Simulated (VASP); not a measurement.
# Ta2Mo3 in VASP: further runs, part 2 of 2

VASP 6.6.1. Earlier steps stand in the parts before.

### Step 3. Band structure, revPBE+D3

Contents of run.py:

```python
from ase.calculators.vasp import Vasp
from ase.dft.bandgap import bandgap
from ase.io import read

atoms = read('Ta2Mo3.cif')
calc = Vasp(
    directory='calc',
    xc='revpbe',
    pp='PBE',
    setups='recommended',
    prec='Accurate',
    encut=520,
    ediff=1e-06,
    ismear=-1,
    sigma=0.02,
    lreal=False,
    lasph=True,
    nelm=80,
    algo='Normal',
    isif=2,
    lwave=False,
    lcharg=True,
    lmaxmix=4,
    ldipol=True,
    idipol=3,
    dipol=[0.5, 0.5, 0.5],
    ivdw=11,
    kpts=[10, 10, 1],
    gamma=True,
    nbands=40,
)
atoms.calc = calc

print('energy (eV):', atoms.get_potential_energy())
print('free energy (eV):', atoms.get_potential_energy(force_consistent=True))
efermi = calc.get_fermi_level()
print('Fermi level (eV):', efermi)
path = atoms.cell.bandpath(npoints=60, eps=1e-4)
print('path:', path.path)
calc.set(kpts=path.kpts, reciprocal=True, icharg=11, isym=0, lcharg=False)
calc.calculate(atoms)
print('gap on the path (eV):', bandgap(calc, efermi=efermi)[0])
print('direct gap on the path (eV):', bandgap(calc, efermi=efermi, direct=True)[0])
```

Contents of Ta2Mo3.cif:

```cif
data_Ta2Mo3
_cell_length_a 2.83147524
_cell_length_b 2.83147524
_cell_length_c 23.91997793
_cell_angle_alpha 90.00000000
_cell_angle_beta 90.00000000
_cell_angle_gamma 110.70791169
_space_group_name_H-M_alt 'P1'
_space_group_name_Hall 'P 1'
_space_group_IT_number 1
loop_
_space_group_symop_operation_xyz
'x,y,z'
loop_
_atom_site_label
_atom_site_type_symbol
_atom_site_symmetry_multiplicity
_atom_site_Wyckoff_symbol
_atom_site_fract_x
_atom_site_fract_y
_atom_site_fract_z
_atom_site_occupancy
Mo1 Mo 1 a 0.0077720000 0.0085900000 0.3124380000 1
Mo2 Mo 1 a 0.0038370000 -0.0008370000 0.4995190000 1
Mo3 Mo 1 a 0.0022400000 0.0035910000 0.6866860000 1
Ta1 Ta 1 a 0.5026440000 0.5057640000 0.4062080000 1
Ta2 Ta 1 a 0.4979640000 0.5009580000 0.5930400000 1
```

Potentials or basis: VASP PAW PBE potentials, release 64 (Mo_sv, Ta_pv).

The run is started by

```bash
python run.py
```

The log of the run:

```text
energy (eV): -55.94586201
free energy (eV): -55.94970798
Fermi level (eV): 2.06764225
path: GXSRAZGYX1A1TY,ZT
gap on the path (eV): 0.0
direct gap on the path (eV): 0.0
```

OUTCAR:

```text
ENCUT = 520.000000
   EDIFF = 1.00e-06
   GGA = RE
   PREC = Accurate
   ICHARG = 11
   ISIF = 2
   ISMEAR = -1
   ISYM = 0
   NELM = 80
   IVDW = 11
   LASPH = .TRUE.
   LREAL = .FALSE.
 IVDW          = 11

 ion  position               nearest neighbor table
   1  0.008  0.009  0.312-   4 2.75   4 2.77   4 3.23   4 3.24
   2  0.004  0.999  0.500-   4 2.75   5 2.75   4 2.76   5 2.76   4 3.21   5 3.22   4 3.24   5 3.24

   3  0.002  0.004  0.687-   5 2.75   5 2.76   5 3.23   5 3.23
   4  0.503  0.506  0.406-   2 2.75   1 2.75   2 2.76   1 2.77   2 3.21   1 3.23   1 3.24   2 3.24

   5  0.498  0.501  0.593-   3 2.75   2 2.75   2 2.76   3 2.76   2 3.22   3 3.23   3 3.23   2 3.24

IMPORTANT INFORMATION: All symmetrisations will be switched off!
NOSYMM: (Re-)initialisation of all symmetry stuff for point group C_1.

----------------------------------------------------------------------------------------

                                     Primitive cell

  volume of cell :     179.3831

  direct lattice vectors                    reciprocal lattice vectors
     2.831475240  0.000000000  0.000000000     0.353172786  0.133508609  0.000000000
[... 135 lines left out ...]
      3     -58.4517      2.00000
      4     -33.0020      2.00000
      5     -32.9362      2.00000
      6     -32.7121      2.00000
[... 1021 lines left out ...]
     39       5.0447      0.00000
     40       5.2345      0.00000

 [... further k-points ...]

------------------------ aborting loop because EDIFF is reached ----------------------------------------

 vacuum level on the upper side and lower side of the slab       (xc-potential included)        -0.669        -0.581

 Edisp (eV)   -3.73129

 E8    (eV) :    -2.0792

  FORCE on cell =-STRESS in cart. coord.  units (eV):
  Direction    XX          YY          ZZ          XY          YZ          ZX
  --------------------------------------------------------------------------------------
  -------------------------------------------------------------------------------------
  Total     -13.12347     0.25770    -8.74484     9.39695     0.05634     0.05521
  in kB    -117.21358     2.30170   -78.10542    83.92981     0.50323     0.49307
  external pressure =      -64.34 kB  Pullay stress =        0.00 kB

 VOLUME and BASIS-vectors are now :
 -----------------------------------------------------------------------------
  energy-cutoff  :      520.00
  volume of cell :      179.38
      direct lattice vectors                 reciprocal lattice vectors
     2.831475240  0.000000000  0.000000000     0.353172786  0.133508609  0.000000000
    -1.001221003  2.648548383  0.000000000     0.000000000  0.377565313  0.000000000
     0.000000000  0.000000000 23.919977930     0.000000000  0.000000000  0.041806059

 POSITION                                       TOTAL-FORCE (eV/Angst)
 -----------------------------------------------------------------------------------
      0.01341      0.02275      7.47351        -0.011033      0.000333      1.001837
     -0.98952      2.64633     11.94848        -0.066524      0.038118      0.014494
      0.00275      0.00951     16.42551        -0.010272     -0.004209     -0.998950
      0.91684      1.33954      9.71649         0.034544     -0.031477     -0.530249
      0.90840      1.32681     14.18550         0.053285     -0.002765      0.512868
 -----------------------------------------------------------------------------------
    total drift:                               -0.001524     -0.000276     -0.003110

  FREE ENERGIE OF THE ION-ELECTRON SYSTEM (eV)
  ---------------------------------------------------
  free  energy   TOTEN  =       -56.6710163629 eV

  energy  without entropy=      -56.6646535652  energy(sigma->0) =      -56.66783496

 vacuum level on the upper side and lower side of the slab         5.813         5.901
```

INCAR:

```text
ENCUT = 520.000000
SIGMA = 0.020000
EDIFF = 1.00e-06
ALGO = Normal
GGA = RE
PREC = Accurate
ICHARG = 11
IDIPOL = 3
ISIF = 2
ISMEAR = -1
ISYM = 0
LMAXMIX = 4
NBANDS = 40
NELM = 80
IVDW = 11
DIPOL = 0.5 0.5 0.5
LASPH = .TRUE.
LCHARG = .FALSE.
LDIPOL = .TRUE.
LWAVE = .FALSE.
LREAL = .FALSE.
```

Wall time 7.3 min (1 thread of Intel Xeon 6975P-C (Granite Rapids), shared host); peak memory 0.53 GiB.

Results:

* Band gap along the path: none (metal or under the smearing width)
* Dispersion energy per atom: -0.746 eV

Levels at the corners of the path, in eV from the Fermi level:
```csv
point,band 27,band 28,band 29,band 30,band 31,band 32,band 33,band 34,band 35,band 36
Γ,-0.99,-0.73,-0.37,-0.28,-0.21,0.10,0.10,0.61,0.68,1.34
X,-1.96,-1.89,-1.31,-1.06,-0.38,0.30,0.39,1.01,2.48,2.59
S,-1.96,-1.88,-0.96,-0.13,0.40,1.15,1.58,1.85,1.98,2.29
R,-1.96,-1.88,-0.96,-0.13,0.40,1.15,1.58,1.85,1.98,2.29
A,-1.96,-1.89,-1.31,-1.06,-0.38,0.30,0.39,1.01,2.48,2.59
Z,-0.99,-0.73,-0.37,-0.28,-0.21,0.10,0.10,0.61,0.68,1.34
Γ,-0.99,-0.73,-0.37,-0.28,-0.21,0.10,0.10,0.61,0.68,1.34
Y,-2.04,-1.04,-0.61,0.00,0.78,1.38,1.47,2.30,2.49,2.72
X1,-1.96,-1.89,-1.31,-1.06,-0.38,0.30,0.39,1.01,2.48,2.59
A1,-1.96,-1.89,-1.31,-1.06,-0.38,0.30,0.39,1.01,2.48,2.59
T,-2.04,-1.04,-0.61,0.00,0.78,1.38,1.47,2.30,2.49,2.72
Y,-2.04,-1.04,-0.61,0.00,0.78,1.38,1.47,2.30,2.49,2.72
Z,-0.99,-0.73,-0.37,-0.28,-0.21,0.10,0.10,0.61,0.68,1.34
T,-2.04,-1.04,-0.61,0.00,0.78,1.38,1.47,2.30,2.49,2.72
```

Caveat: the log is that of the step along the path at fixed density, whose energy, stress, charges and moments have no meaning; the PAW data sets were made with another functional, which shifts forces and pressure a little; spin-orbit coupling is left out, which moves the levels of the heavy elements.
